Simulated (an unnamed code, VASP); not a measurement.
# Cross-check of GaN between VASP and the unnamed code, part 2 of 3

One calculation is typed for both programs; each brings its own data sets. How far apart do they land? The cell is taken from a series of runs on this material, whose earlier steps may have relaxed, scaled, displaced or heated it; both programs get it as it stands.

VASP 6.6.1 and the unnamed code.

So far: The starting structure; VASP: zone-centre phonons, PBE.

**2. VASP: zone-centre phonons, PBE (continued)**

Level of this step: PBE; plane waves and PAW (N, Ga_d) (VASP).

OUTCAR, selected parts (step 2):

```text
ion  position               nearest neighbor table
   1  0.333  0.667  0.376-   4 1.98   4 1.98   4 1.98   3 1.99
   2  0.667  0.333  0.876-   3 1.98   3 1.98   3 1.98   4 1.99
   3  0.333  0.667  0.999-   2 1.98   2 1.98   2 1.98   1 1.99
   4  0.667  0.333  0.499-   1 1.98   1 1.98   1 1.98   2 1.99

  LATTYP: Found a hexagonal cell.
 ALAT       =     3.2399082628
 C/A-ratio  =     1.6291855810

 Subroutine GETGRP returns: Found 12 space group operations
 (whereof  6 operations were pure point group operations)

The static configuration has the point symmetry C_3v.
 The point group associated with its full space group is C_6v.

 Found    185 irreducible k-points:

   k-points           NKPTS =    185   k-points in BZ     NKDIM =    185   number of bands    NBANDS=     24

   dimension x,y,z NGX =    28 NGY =   28 NGZ =   42
   dimension x,y,z NGXF=    56 NGYF=   56 NGZF=   84

   ENCUT  =  600.0 eV  44.10 Ry    6.64 a.u.   6.47  6.47 10.54*2*pi/ulx,y,z

   NELECT =      36.0000    total number of electrons

 k-points in reciprocal lattice and weights: Automatic mesh
   0.00000000  0.00000000  0.00000000       0.000
   0.05555556 -0.00000000  0.00000000       0.002
   0.11111111 -0.00000000  0.00000000       0.002
   0.16666667  0.00000000  0.00000000       0.002
   0.22222222 -0.00000000  0.00000000       0.002
   0.27777778  0.00000000  0.00000000       0.002
   0.33333333  0.00000000  0.00000000       0.002
   0.38888889 -0.00000000  0.00000000       0.002
   0.44444444 -0.00000000  0.00000000       0.002
[...]
-1.619954131  2.805842861  0.000000000     0.000000000  0.356399146  0.000000000
     0.000000000  0.000000000  5.278411825     0.000000000  0.000000000  0.189450924

 POSITION                                       TOTAL-FORCE (eV/Angst)
 -----------------------------------------------------------------------------------
      0.00000      1.87056      1.98412         0.000000     -0.000000     -0.000051
      1.61995      0.93528      4.62332        -0.000000      0.000000     -0.000051
      0.00000      1.87056      5.27370        -0.000000     -0.000000      0.000051
      1.61995      0.93528      2.63449         0.000000      0.000000      0.000051
 -----------------------------------------------------------------------------------
    total drift:                                0.000000      0.000000      0.000760

 MACROSCOPIC STATIC DIELECTRIC TENSOR (including local field effects in DFT)
 ------------------------------------------------------
           6.036162    -0.000000     0.000000
           0.000000     6.036162    -0.000000
           0.000000     0.000000     6.241406
 ------------------------------------------------------

 PIEZOELECTRIC TENSOR (including local field effects)  for field in x, y, z        (C/m^2)
          XX          YY          ZZ          XY          YZ          ZX
  --------------------------------------------------------------------------------
  x     0.00000     0.00000     0.00000     0.00000     0.00000     0.56008
  y     0.00000     0.00000     0.00000     0.00000     0.56008     0.00000
  z     0.52108     0.52108    -1.05443     0.00000     0.00000     0.00000

 BORN EFFECTIVE CHARGES (including local field effects) (in |e|, cummulative output)
 ---------------------------------------------------------------------------------
 ion    1
    1    -2.64134     0.00000    -0.00000
    2     0.00000    -2.64134     0.00000
    3     0.00000     0.00000    -2.78625
 ion    2
    1    -2.64134     0.00000    -0.00000
    2     0.00000    -2.64134    -0.00000
    3     0.00000     0.00000    -2.78625
 ion    3
    1     2.64134    -0.00000     0.00000
    2    -0.00000     2.64134     0.00000
    3     0.00000     0.00000     2.78625
 ion    4
    1     2.64134     0.00000     0.00000
    2    -0.00000     2.64134     0.00000
    3    -0.00000     0.00000     2.78625

 Eigenvectors and eigenvalues of the dynamical matrix
 ----------------------------------------------------

   1 f  =   19.113913 THz   120.096255 2PiTHz  637.571499 cm-1    79.048756 meV
             X         Y         Z           dx          dy          dz
      0.000000  1.870562  1.984116    -0.000000   -0.000000    0.706894
      1.619954  0.935281  4.623322    -0.000000   -0.000000   -0.706894
      0.000000  1.870562  5.273700     0.000000    0.000000   -0.017363
      1.619954  0.935281  2.634494     0.000000    0.000000    0.017363

   2 f  =   15.347221 THz    96.429433 2PiTHz  511.928184 cm-1    63.470977 meV
             X         Y         Z           dx          dy          dz
      0.000000  1.870562  1.984116     0.667142   -0.000020    0.000000
      1.619954  0.935281  4.623322    -0.667142    0.000020    0.000000
      0.000000  1.870562  5.273700     0.234354   -0.000007   -0.000000
      1.619954  0.935281  2.634494    -0.234354    0.000007   -0.000000

   3 f  =   15.347221 THz    96.429433 2PiTHz  511.928184 cm-1    63.470977 meV
             X         Y         Z           dx          dy          dz
      0.000000  1.870562  1.984116     0.000020    0.667142    0.000000
      1.619954  0.935281  4.623322    -0.000020   -0.667142   -0.000000
      0.000000  1.870562  5.273700     0.000007    0.234354    0.000000
      1.619954  0.935281  2.634494    -0.000007   -0.234354   -0.000000

   4 f  =   15.166720 THz    95.295313 2PiTHz  505.907327 cm-1    62.724486 meV
             X         Y         Z           dx          dy          dz
      0.000000  1.870562  1.984116    -0.645276    0.000015   -0.000000
      1.619954  0.935281  4.623322    -0.645276    0.000015    0.000000
      0.000000  1.870562  5.273700     0.289169   -0.000007    0.000000
      1.619954  0.935281  2.634494     0.289169   -0.000007    0.000000

   5 f  =   15.166720 THz    95.295313 2PiTHz  505.907327 cm-1    62.724486 meV
             X         Y         Z           dx          dy          dz
      0.000000  1.870562  1.984116     0.000015    0.645276    0.000000
      1.619954  0.935281  4.623322     0.000015    0.645276   -0.000000
      0.000000  1.870562  5.273700    -0.000007   -0.289169    0.000000
      1.619954  0.935281  2.634494    -0.000007   -0.289169   -0.000000

   6 f  =   14.463612 THz    90.877554 2PiTHz  482.454162 cm-1    59.816666 meV
             X         Y         Z           dx          dy          dz
      0.000000  1.870562  1.984116    -0.000000   -0.000000    0.645089
      1.619954  0.935281  4.623322    -0.000000   -0.000000    0.645089
      0.000000  1.870562  5.273700     0.000000    0.000000   -0.289586
      1.619954  0.935281  2.634494    -0.000000   -0.000000   -0.289586

   7 f  =    9.400680 THz    59.066213 2PiTHz  313.572926 cm-1    38.878070 meV
             X         Y         Z           dx          dy          dz
      0.000000  1.870562  1.984116    -0.000000   -0.000000   -0.017363
      1.619954  0.935281  4.623322     0.000000    0.000000    0.017363
      0.000000  1.870562  5.273700     0.000000    0.000000   -0.706894
      1.619954  0.935281  2.634494    -0.000000   -0.000000    0.706894

   8 f  =    4.090040 THz    25.698478 2PiTHz  136.429041 cm-1    16.915038 meV
             X         Y         Z           dx          dy          dz
      0.000000  1.870562  1.984116     0.234354    0.000010    0.000000
      1.619954  0.935281  4.623322    -0.234354   -0.000010    0.000000
      0.000000  1.870562  5.273700    -0.667142   -0.000029    0.000000
      1.619954  0.935281  2.634494     0.667142    0.000029    0.000000

   9 f  =    4.090040 THz    25.698478 2PiTHz  136.429041 cm-1    16.915038 meV
             X         Y         Z           dx          dy          dz
      0.000000  1.870562  1.984116    -0.000010    0.234354    0.000000
      1.619954  0.935281  4.623322     0.000010   -0.234354    0.000000
      0.000000  1.870562  5.273700     0.000029   -0.667142    0.000000
      1.619954  0.935281  2.634494    -0.000029    0.667142    0.000000

  10 f/i=    0.000196 THz     0.001232 2PiTHz    0.006542 cm-1     0.000811 meV
             X         Y         Z           dx          dy          dz
      0.000000  1.870562  1.984116    -0.285846    0.043712   -0.000000
      1.619954  0.935281  4.623322    -0.285846    0.043712   -0.000000
      0.000000  1.870562  5.273700    -0.637861    0.097543   -0.000000
      1.619954  0.935281  2.634494    -0.637861    0.097543   -0.000000

  11 f/i=    0.000196 THz     0.001232 2PiTHz    0.006542 cm-1     0.000811 meV
             X         Y         Z           dx          dy          dz
      0.000000  1.870562  1.984116     0.043712    0.285846    0.000000
      1.619954  0.935281  4.623322     0.043712    0.285846    0.000000
      0.000000  1.870562  5.273700     0.097543    0.637861    0.000000
      1.619954  0.935281  2.634494     0.097543    0.637861    0.000000

  12 f/i=    0.009534 THz     0.059902 2PiTHz    0.318011 cm-1     0.039428 meV
             X         Y         Z           dx          dy          dz
      0.000000  1.870562  1.984116     0.000000    0.000000   -0.289586
      1.619954  0.935281  4.623322     0.000000    0.000000   -0.289586
      0.000000  1.870562  5.273700     0.000000    0.000000   -0.645089
      1.619954  0.935281  2.634494     0.000000    0.000000   -0.645089

 MACROSCOPIC STATIC DIELECTRIC TENSOR IONIC CONTRIBUTION
 ------------------------------------------------------
           4.794767    -0.000000    -0.000000
          -0.000000     4.794767     0.000000
          -0.000000     0.000000     5.859868
 ------------------------------------------------------

 ELASTIC MODULI CONTR FROM IONIC RELAXATION (kBar)
 Direction    XX          YY          ZZ          XY          YZ          ZX
 --------------------------------------------------------------------------------
 XX        -400.3793    200.5264    186.8290     -0.0000      0.0000     -0.0000
 YY         200.5264   -400.3793    186.8290      0.0000     -0.0000      0.0000
 ZZ         186.8290    186.8290   -349.3075     -0.0000      0.0000     -0.0000
 XY          -0.0000      0.0000     -0.0000   -300.4528      0.0000     -0.0000
 YZ           0.0000     -0.0000      0.0000      0.0000    -87.3853      0.0000
 ZX          -0.0000      0.0000     -0.0000      0.0000      0.0000    -94.8947
 --------------------------------------------------------------------------------

 PIEZOELECTRIC TENSOR IONIC CONTR  for field in x, y, z        (C/m^2)
          XX          YY          ZZ          XY          YZ          ZX
  --------------------------------------------------------------------------------
  x    -0.00000     0.00000    -0.00000     0.00000     0.00000    -0.63471
  y     0.00000    -0.00000     0.00000     0.00000    -0.60908     0.00000
  z    -0.72004    -0.72004     1.34623     0.00000    -0.00000     0.00000
```

(Continued in part 3 of 3.)

[Lines on the potential files, build, host, timing and source positions are cut from VASP's logs without a mark.]

[Logs are printed without paths, hosts, clocks, repeated set-up lines and the standing remarks that a program may print on its own settings, such as how far it seeks lower states.]

[Hosts, paths, dates, database ids (printed as entryN), source tags and the programs' standing remarks are cut or masked in the printed files.]

[VASP runs that did not converge can be left out without a line of their own.]
